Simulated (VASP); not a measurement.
## CrTe2 with PBEsol + D3(BJ) + U: from relaxation to properties

Aim: relax CrTe2, then compute properties on the relaxed cell. The steps: magnetic order: ferromagnetic, magnetic order: antiferromagnetic, q = (0, 0, 1/2), magnetic order: antiferromagnetic, q = (1/2, 1/2, 1/2), magnetic order: antiferromagnetic, q = (1/2, 1/2, 0), the orders side by side, full relaxation (PBEsol + D3(BJ) + U), second relaxation, single point with fields (PBEsol + D3(BJ) + U), bands along the symmetry lines (PBEsol + D3(BJ) + U), density of states (PBEsol + D3(BJ) + U), optical spectrum (PBEsol + D3(BJ) + U) and vibrations at Γ (PBEsol + D3(BJ) + U). The start is a computed cell from the Materials Project.

Method: PBEsol with D3(BJ), DFT+U (Cr d 4 eV), spin-polarised from a ferromagnetic start (one magnetic atom a cell); plane waves and PAW (Cr_pv, Te), in the first sound run; inputs show where later runs differ, in VASP 6.6.1.

**1. The starting structure**

Symmetry: P-3m1, No. 164, trigonal system. Conventional cell: a = 3.863 Å, b = 3.863 Å, c = 6.200 Å, α = 90.00°, β = 90.00°, γ = 120.00°. Nearest to Cr lie 6 Te at 2.71 Å. Nearest to Te lie 3 Cr at 2.71 Å. Farther neighbours and most contacts between anions are not listed.

Structure file:

```cif
data_structure
_symmetry_space_group_name_H-M 'P 1'
_symmetry_Int_Tables_number 1
_cell_length_a 3.8633
_cell_length_b 3.8633
_cell_length_c 6.1996
_cell_angle_alpha 90.000
_cell_angle_beta 90.000
_cell_angle_gamma 120.000
_cell_volume 80.13
loop_
_atom_site_label
_atom_site_type_symbol
_atom_site_fract_x
_atom_site_fract_y
_atom_site_fract_z
_atom_site_occupancy
Cr1 Cr 0.00000 0.00000 0.50000 1
Te2 Te 0.33333 0.66667 0.25212 1
Te3 Te 0.66667 0.33333 0.74788 1
```

**2. Magnetic order: ferromagnetic**

The properties of a magnet depend on its order, so a few collinear patterns are compared first on the cell as listed, beginning with all moments parallel. PBEsol restores the gradient expansion of exchange and is tuned for the cells of solids. A dispersion term adds the long-range attraction that semilocal functionals lack. D3 with Becke-Johnson damping keeps a finite attraction at short range. A Hubbard U penalises fractional filling of the localised shell, which semilocal functionals favour.

File INCAR:

```
SYSTEM = CrTe2
PREC = Accurate
ENCUT = 400
EDIFF = 1E-06
NELM = 100
ISMEAR = 0
SIGMA = 0.05
LREAL = .FALSE.
ALGO = Normal
GGA = PS
IVDW = 12
NBANDS = 21
ISPIN = 2
MAGMOM = 3 0 0
LDAU = .TRUE.
LDAUTYPE = 2
LDAUL = 2 -1
LDAUU = 4 0
LDAUJ = 0 0
LDAUPRINT = 1
LASPH = .TRUE.
LMAXMIX = 4
LORBIT = 11
LWAVE = .FALSE.
LCHARG = .FALSE.
KPAR = 8
ISIF = 2
```

File POSCAR:

```
CrTe2
1.0
    3.8632595901      0.0000000000      0.0000000000
   -1.9316297951      3.3456809465      0.0000000000
    0.0000000000      0.0000000000      6.1995532122
Cr Te
1 2
Direct
    0.0000000000      0.0000000000      0.5000000000
    0.3333333300      0.6666666700      0.2521245300
    0.6666666700      0.3333333300      0.7478754700
```

File KPOINTS:

```
Automatic mesh
0
Gamma
7 7 4
0 0 0
```

PAW data sets: Cr_pv and Te (PBE family, release 64).

Launch:

```bash
> mpirun -np 8 vasp_std
```

Output:

```text
[banner, memory and clock lines left out]
running    8 mpi-ranks, on    1 nodes
 distrk:  each k-point on    1 cores,    8 groups
 distr:  one band on    1 cores,    1 groups

 POSCAR found type information on POSCAR CrTe
 POSCAR found :  2 types and       3 ions
|                                                                             |
|           W    W    AA    RRRRR   N    N  II  N    N   GGGG   !!!           |
|           W    W   A  A   R    R  NN   N  II  NN   N  G    G  !!!           |
|           W    W  A    A  R    R  N N  N  II  N N  N  G       !!!           |
|           W WW W  AAAAAA  RRRRR   N  N N  II  N  N N  G  GGG   !            |
|           WW  WW  A    A  R   R   N   NN  II  N   NN  G    G                |
|           W    W  A    A  R    R  N    N  II  N    N   GGGG   !!!           |
|                                                                             |
|     For optimal performance we recommend to set                             |
|       NCORE = 2 up to number-of-cores-per-socket                            |
|     NCORE specifies how many cores store one orbital (NPAR=cpu/NCORE).      |
|     This setting can greatly improve the performance of VASP for DFT.       |
|     The default, NCORE=1 might be grossly inefficient on modern             |
|     multi-core architectures or massively parallel machines. Do your        |
|     Unfortunately you need to use the default for GW and RPA                |
|     calculations (for HF NCORE is supported but not extensively tested      |
|     yet).                                                                   |
|                                                                             |

|                                                                             |
|               ----> ADVICE to this user running VASP <----                  |
|                                                                             |
|     You enforced a specific xc type in the INCAR file but a different       |
|     [... a line on the potential file left out ...]
|     I HOPE YOU KNOW WHAT YOU ARE DOING!                                     |
|                                                                             |

 LDA part: xc-table for (Slater+PW92), standard interpolation
 POSCAR, INCAR and KPOINTS ok, starting setup
 FFT: planning ... GRIDC
 FFT: planning ... GRID_SOFT
 FFT: planning ... GRID
 WAVECAR not read
 entering main loop
       N       E                     dE             d eps       ncg     rms          rms(c)
DAV:   1     0.119007036612E+03    0.11901E+03   -0.10671E+04  2768   0.825E+02
DAV:   2    -0.873988655835E+01   -0.12775E+03   -0.12328E+03  2558   0.215E+02
DAV:   3    -0.151228519711E+02   -0.63830E+01   -0.62851E+01  2825   0.494E+01
DAV:   4    -0.152452299684E+02   -0.12238E+00   -0.12232E+00  3049   0.681E+00
DAV:   5    -0.152477053047E+02   -0.24753E-02   -0.24751E-02  3144   0.891E-01    0.149E+01
DAV:   6    -0.203089486619E+02   -0.50612E+01   -0.89695E+01  2632   0.504E+01    0.257E+01
DAV:   7    -0.146172616221E+02    0.56917E+01   -0.41356E+01  2729   0.450E+01    0.719E+00
DAV:   8    -0.149331437610E+02   -0.31588E+00   -0.10947E+00  2732   0.574E+00    0.342E+00
DAV:   9    -0.150050087138E+02   -0.71865E-01   -0.72151E-01  3024   0.330E+00    0.153E+00
DAV:  10    -0.150141914304E+02   -0.91827E-02   -0.70080E-02  2730   0.190E+00    0.979E-01
DAV:  11    -0.150218731249E+02   -0.76817E-02   -0.21300E-02  2742   0.698E-01    0.621E-01
DAV:  12    -0.150237185068E+02   -0.18454E-02   -0.64509E-03  2851   0.369E-01    0.329E-01
DAV:  13    -0.150232931787E+02    0.42533E-03   -0.26143E-03  2988   0.350E-01    0.149E-01
DAV:  14    -0.150233717230E+02   -0.78544E-04   -0.21702E-03  2737   0.218E-01    0.375E-02
DAV:  15    -0.150233861521E+02   -0.14429E-04   -0.96304E-05  2838   0.583E-02    0.273E-02
DAV:  16    -0.150233875707E+02   -0.14186E-05   -0.11321E-05  2726   0.158E-02    0.171E-02
DAV:  17    -0.150233875891E+02   -0.18422E-07   -0.23216E-06  1481   0.624E-03
   1 F= -.16396861E+02 E0= -.16395857E+02  d E =-.200938E-02  mag=     2.8623
```

Wall time 29 s (8 MPI ranks of Intel Xeon Platinum 8259CL at 2.50GHz (Skylake/Cascade Lake), shared host); peak memory 2.1 GiB; 2.9 min of CPU time.

The logs omit lines about the potential files and the build; timing stands in the text.

Parts of OUTCAR (step 2):

```text
ion  position               nearest neighbor table
   1  0.000  0.000  0.500-   2 2.71   3 2.71   3 2.71   2 2.71   3 2.71   2 2.71
   2  0.333  0.667  0.252-   1 2.71   1 2.71   1 2.71
   3  0.667  0.333  0.748-   1 2.71   1 2.71   1 2.71

  LATTYP: Found a hexagonal cell.
 ALAT       =     3.8632595901
 C/A-ratio  =     1.6047467346

 Subroutine GETGRP returns: Found 12 space group operations
 (whereof 12 operations were pure point group operations)

The static configuration has the point symmetry D_3d.

 Found     28 irreducible k-points:

   k-points           NKPTS =     28   k-points in BZ     NKDIM =     28   number of bands    NBANDS=     21

   dimension x,y,z NGX =    28 NGY =   28 NGZ =   40
   dimension x,y,z NGXF=    56 NGYF=   56 NGZF=   80

   ENCUT  =  400.0 eV  29.40 Ry    5.42 a.u.   6.30  6.30 10.11*2*pi/ulx,y,z

   NELECT =      24.0000    total number of electrons

 k-points in reciprocal lattice and weights: Automatic mesh
   0.00000000  0.00000000  0.00000000       0.005
   0.14285714 -0.00000000  0.00000000       0.031
   0.28571429  0.00000000  0.00000000       0.031
   0.42857143  0.00000000  0.00000000       0.031
   0.14285714  0.14285714  0.00000000       0.031
   0.28571429  0.14285714  0.00000000       0.061
   0.42857143  0.14285714  0.00000000       0.031
   0.28571429  0.28571429  0.00000000       0.031
   0.00000000  0.00000000  0.25000000       0.010
[...]
0.42857143  0.14285714  0.50000000       0.031
   0.28571429  0.28571429  0.50000000       0.031

atom =   1  type =  1  l = 2

 onsite density matrix

spin component  1

  0.7864 -0.0000  0.0000 -0.1555  0.0000
 -0.0000  0.6460 -0.0000 -0.0000 -0.1555
  0.0000 -0.0000  0.8880 -0.0000  0.0000
 -0.1555 -0.0000 -0.0000  0.6460  0.0000
  0.0000 -0.1555  0.0000  0.0000  0.7864

spin component  2

  0.0726  0.0000  0.0000  0.0650  0.0000
  0.0000  0.1201  0.0000 -0.0000  0.0650
  0.0000  0.0000  0.0255  0.0000  0.0000
  0.0650 -0.0000  0.0000  0.1201 -0.0000
  0.0000  0.0650  0.0000 -0.0000  0.0726

 occupancies and eigenvectors

  o =  0.0255  v =  0.0000  0.0000  0.0000  0.0000  0.0000 -0.0000  0.0000  1.0000  0.0000 -0.0000      0.0000  0.0000  0.0000  0.0000  0.0000  0.0000  0.0000  0.0000  0.0000  0.0000
  o =  0.0272  v =  0.0000  0.0000  0.0000  0.0000  0.0000 -0.7699  0.1964 -0.0000  0.5384 -0.2809      0.0000  0.0000  0.0000  0.0000  0.0000  0.0000  0.0000  0.0000  0.0000  0.0000
  o =  0.0272  v =  0.0000  0.0000  0.0000  0.0000  0.0000 -0.2809 -0.5384  0.0000  0.1964  0.7699      0.0000  0.0000  0.0000  0.0000  0.0000  0.0000  0.0000  0.0000  0.0000  0.0000
  o =  0.1655  v =  0.0000  0.0000  0.0000  0.0000  0.0000 -0.5385 -0.2804 -0.0000 -0.7700 -0.1961      0.0000  0.0000  0.0000  0.0000  0.0000  0.0000  0.0000  0.0000  0.0000  0.0000
  o =  0.1655  v =  0.0000  0.0000  0.0000  0.0000  0.0000  0.1961 -0.7700 -0.0000  0.2804 -0.5385      0.0000  0.0000  0.0000  0.0000  0.0000  0.0000  0.0000  0.0000  0.0000  0.0000
  o =  0.5456  v =  0.5097  0.2875 -0.0000  0.7894  0.1856  0.0000  0.0000  0.0000  0.0000  0.0000      0.0000  0.0000  0.0000  0.0000  0.0000  0.0000  0.0000  0.0000  0.0000  0.0000
  o =  0.5456  v = -0.1856  0.7894 -0.0000 -0.2875  0.5097  0.0000  0.0000  0.0000  0.0000  0.0000      0.0000  0.0000  0.0000  0.0000  0.0000  0.0000  0.0000  0.0000  0.0000  0.0000
  o =  0.8868  v =  0.7894 -0.1856 -0.0000 -0.5097  0.2875  0.0000  0.0000  0.0000  0.0000  0.0000      0.0000  0.0000  0.0000  0.0000  0.0000  0.0000  0.0000  0.0000  0.0000  0.0000
  o =  0.8868  v = -0.2875 -0.5097 -0.0000  0.1856  0.7894  0.0000  0.0000  0.0000  0.0000  0.0000      0.0000  0.0000  0.0000  0.0000  0.0000  0.0000  0.0000  0.0000  0.0000  0.0000
  o =  0.8880  v =  0.0000 -0.0000  1.0000 -0.0000  0.0000  0.0000  0.0000  0.0000  0.0000  0.0000      0.0000  0.0000  0.0000  0.0000  0.0000  0.0000  0.0000  0.0000  0.0000  0.0000

 average (electrostatic) potential at core
       1 -69.5737       2 -87.7872       3 -87.7872

 E-fermi :   5.7778

 spin component 1
 k-point     1 :       0.0000    0.0000    0.0000
  band No.  band energies     occupation
    ...
      7       2.9106      1.00000
      8       2.9106      1.00000
      9       3.8779      1.00000
     10       3.9243      1.00000
     11       3.9243      1.00000
     12       7.0746      0.00000
     13       7.0746      0.00000
     14       7.4038      0.00000
     15       8.3585      0.00000
     16       8.3585      0.00000
    ...

 k-point     2 :       0.1429   -0.0000    0.0000
  band No.  band energies     occupation
    ...
      8       3.0222      1.00000
      9       3.7678      1.00000
     10       3.8115      1.00000
     11       3.8523      1.00000
     12       5.7506      0.77917
     13       6.5675      0.00000
     14       6.9102      0.00000
     15       8.0129      0.00000
     16       8.4610      0.00000
     17      11.6244      0.00000
    ...

 k-point     3 :       0.2857    0.0000    0.0000
  band No.  band energies     occupation
    ...
     10       3.6056      1.00000
     11       3.7207      1.00000
     12       4.4595      1.00000
     13       5.6245      0.99999
     14       5.6557      0.99972
     15       7.8851      0.00000
     16       8.5298      0.00000
     17      10.8577      0.00000
     18      12.2115      0.00000
     19      12.3573      0.00000
    ...

 k-point     4 :       0.4286    0.0000    0.0000
  band No.  band energies     occupation
    ...
     10       3.5396      1.00000
     11       3.8621      1.00000
     12       4.0482      1.00000
     13       4.7159      1.00000
     14       4.8588      1.00000
     15       7.3294      0.00000
     16       8.5412      0.00000
     17      10.5478      0.00000
     18      11.6425      0.00000
     19      12.0569      0.00000
    ...

 k-point     5 :       0.1429    0.1429    0.0000
  band No.  band energies     occupation
    ...
      9       3.4426      1.00000
     10       3.7247      1.00000
     11       3.7289      1.00000
     12       4.8072      1.00000
     13       5.1714      1.00000
     14       6.7499      0.00000
     15       7.6039      0.00000
     16       8.3098      0.00000
     17      11.9404      0.00000
     18      12.2124      0.00000
    ...

 k-point     6 :       0.2857    0.1429    0.0000
  band No.  band energies     occupation
    ...
     10       3.5838      1.00000
     11       3.8763      1.00000
     12       4.1601      1.00000
     13       4.3039      1.00000
     14       5.7415      0.84744
     15       7.2341      0.00000
     16       7.9447      0.00000
     17      10.9673      0.00000
     18      12.0896      0.00000
     19      12.2119      0.00000
    ...

 Edisp (eV)   -1.37347

  Total      -1.15680    -1.15680    -1.80901     0.00000     0.00000     0.00000
  in kB     -23.12979   -23.12979   -36.17037     0.00000     0.00000     0.00000
  external pressure =      -27.48 kB  Pullay stress =        0.00 kB

  energy-cutoff  :      400.00
  volume of cell :       80.13
      direct lattice vectors                 reciprocal lattice vectors
     3.863259590  0.000000000  0.000000000     0.258848772  0.149446408  0.000000000
    -1.931629795  3.345680946  0.000000000     0.000000000  0.298892816  0.000000000
     0.000000000  0.000000000  6.199553212     0.000000000  0.000000000  0.161301946

 POSITION                                       TOTAL-FORCE (eV/Angst)
 -----------------------------------------------------------------------------------
      0.00000      0.00000      3.09978        -0.000000      0.000000      0.000000
     -0.00000      2.23045      1.56306         0.000000     -0.000000     -0.270835
      1.93163      1.11523      4.63649        -0.000000      0.000000      0.270835
 -----------------------------------------------------------------------------------
    total drift:                               -0.000000     -0.000000     -0.000000

  FREE ENERGIE OF THE ION-ELECTRON SYSTEM (eV)
  ---------------------------------------------------
  free  energy   TOTEN  =       -16.3968613480 eV

  energy  without entropy=      -16.3948519667  energy(sigma->0) =      -16.39585666

 total charge
# of ion       s       p       d       tot
------------------------------------------
    1        0.278   6.238   4.139  10.654
    2        1.388   1.957   0.034   3.379
    3        1.388   1.957   0.034   3.379
--------------------------------------------------
tot          3.054  10.152   4.207  17.413

 magnetization (x)
# of ion       s       p       d       tot
------------------------------------------
    1        0.042   0.033   3.331   3.406
    2       -0.008  -0.234   0.006  -0.236
    3       -0.008  -0.234   0.006  -0.236
--------------------------------------------------
tot          0.027  -0.435   3.342   2.934

[... 6 further parts left out ...]
```

The k-mesh is coarse for a metal. A U on the itinerant d states of such a compound is hard to justify; it moves the bands at the Fermi level and favours large moments. The PAW data sets were made with PBE, which is usual practice but a small mismatch for other functionals. At this level the cell is under a tension of 2.7 GPa, so at these settings it is away from equilibrium.

Numbers from this step:

```
SCF cycles                                        : 17
electrons                                         : 24
bands                                             : 21
irreducible k-points                              : 28
symmetry operations                               : 12
free energy (TOTEN)                               : -16.40 eV
energy at zero smearing                           : -16.40 eV
Fermi energy                                      : 5.778 eV
pressure                                          : -2.748 GPa
moment of the cell, from the last line of the log : 2.862 μB
metallic                                          : yes
```

Spin moment in the PAW sphere by atom:

| atom | spin moment in the PAW sphere (μB) |
| --- | --- |
| Cr1 | 3.41 |
| Te2 | -0.24 |
| Te3 | -0.24 |

Force by atom:

| atom | x (eV/Å) | y (eV/Å) | z (eV/Å) | size |
| --- | --- | --- | --- | --- |
| Cr1 | 0.000 | 0.000 | 0.000 | 0.000 |
| Te2 | 0.000 | 0.000 | -0.271 | 0.271 |
| Te3 | 0.000 | 0.000 | 0.271 | 0.271 |

The run ends ferromagnetic with a largest moment of 3.41 μB, and the mesh shows no gap.

[end of part 1 of 11]

[Lines on the potential files, build, host, timing and source positions are cut from VASP's logs without a mark.]

[Logs are printed without paths, hosts, clocks, repeated set-up lines and the standing remarks that a program may print on its own settings, such as how far it seeks lower states.]

[Hosts, paths, dates, database ids (printed as entryN), source tags and the programs' standing remarks are cut or masked in the printed files.]

[A measured line is paired with the nearest computed mode of its activity, which favours agreement.]

[In band tables of VASP the shares of atoms and orbitals are scaled to a sum of 1 inside the atoms' spheres.]
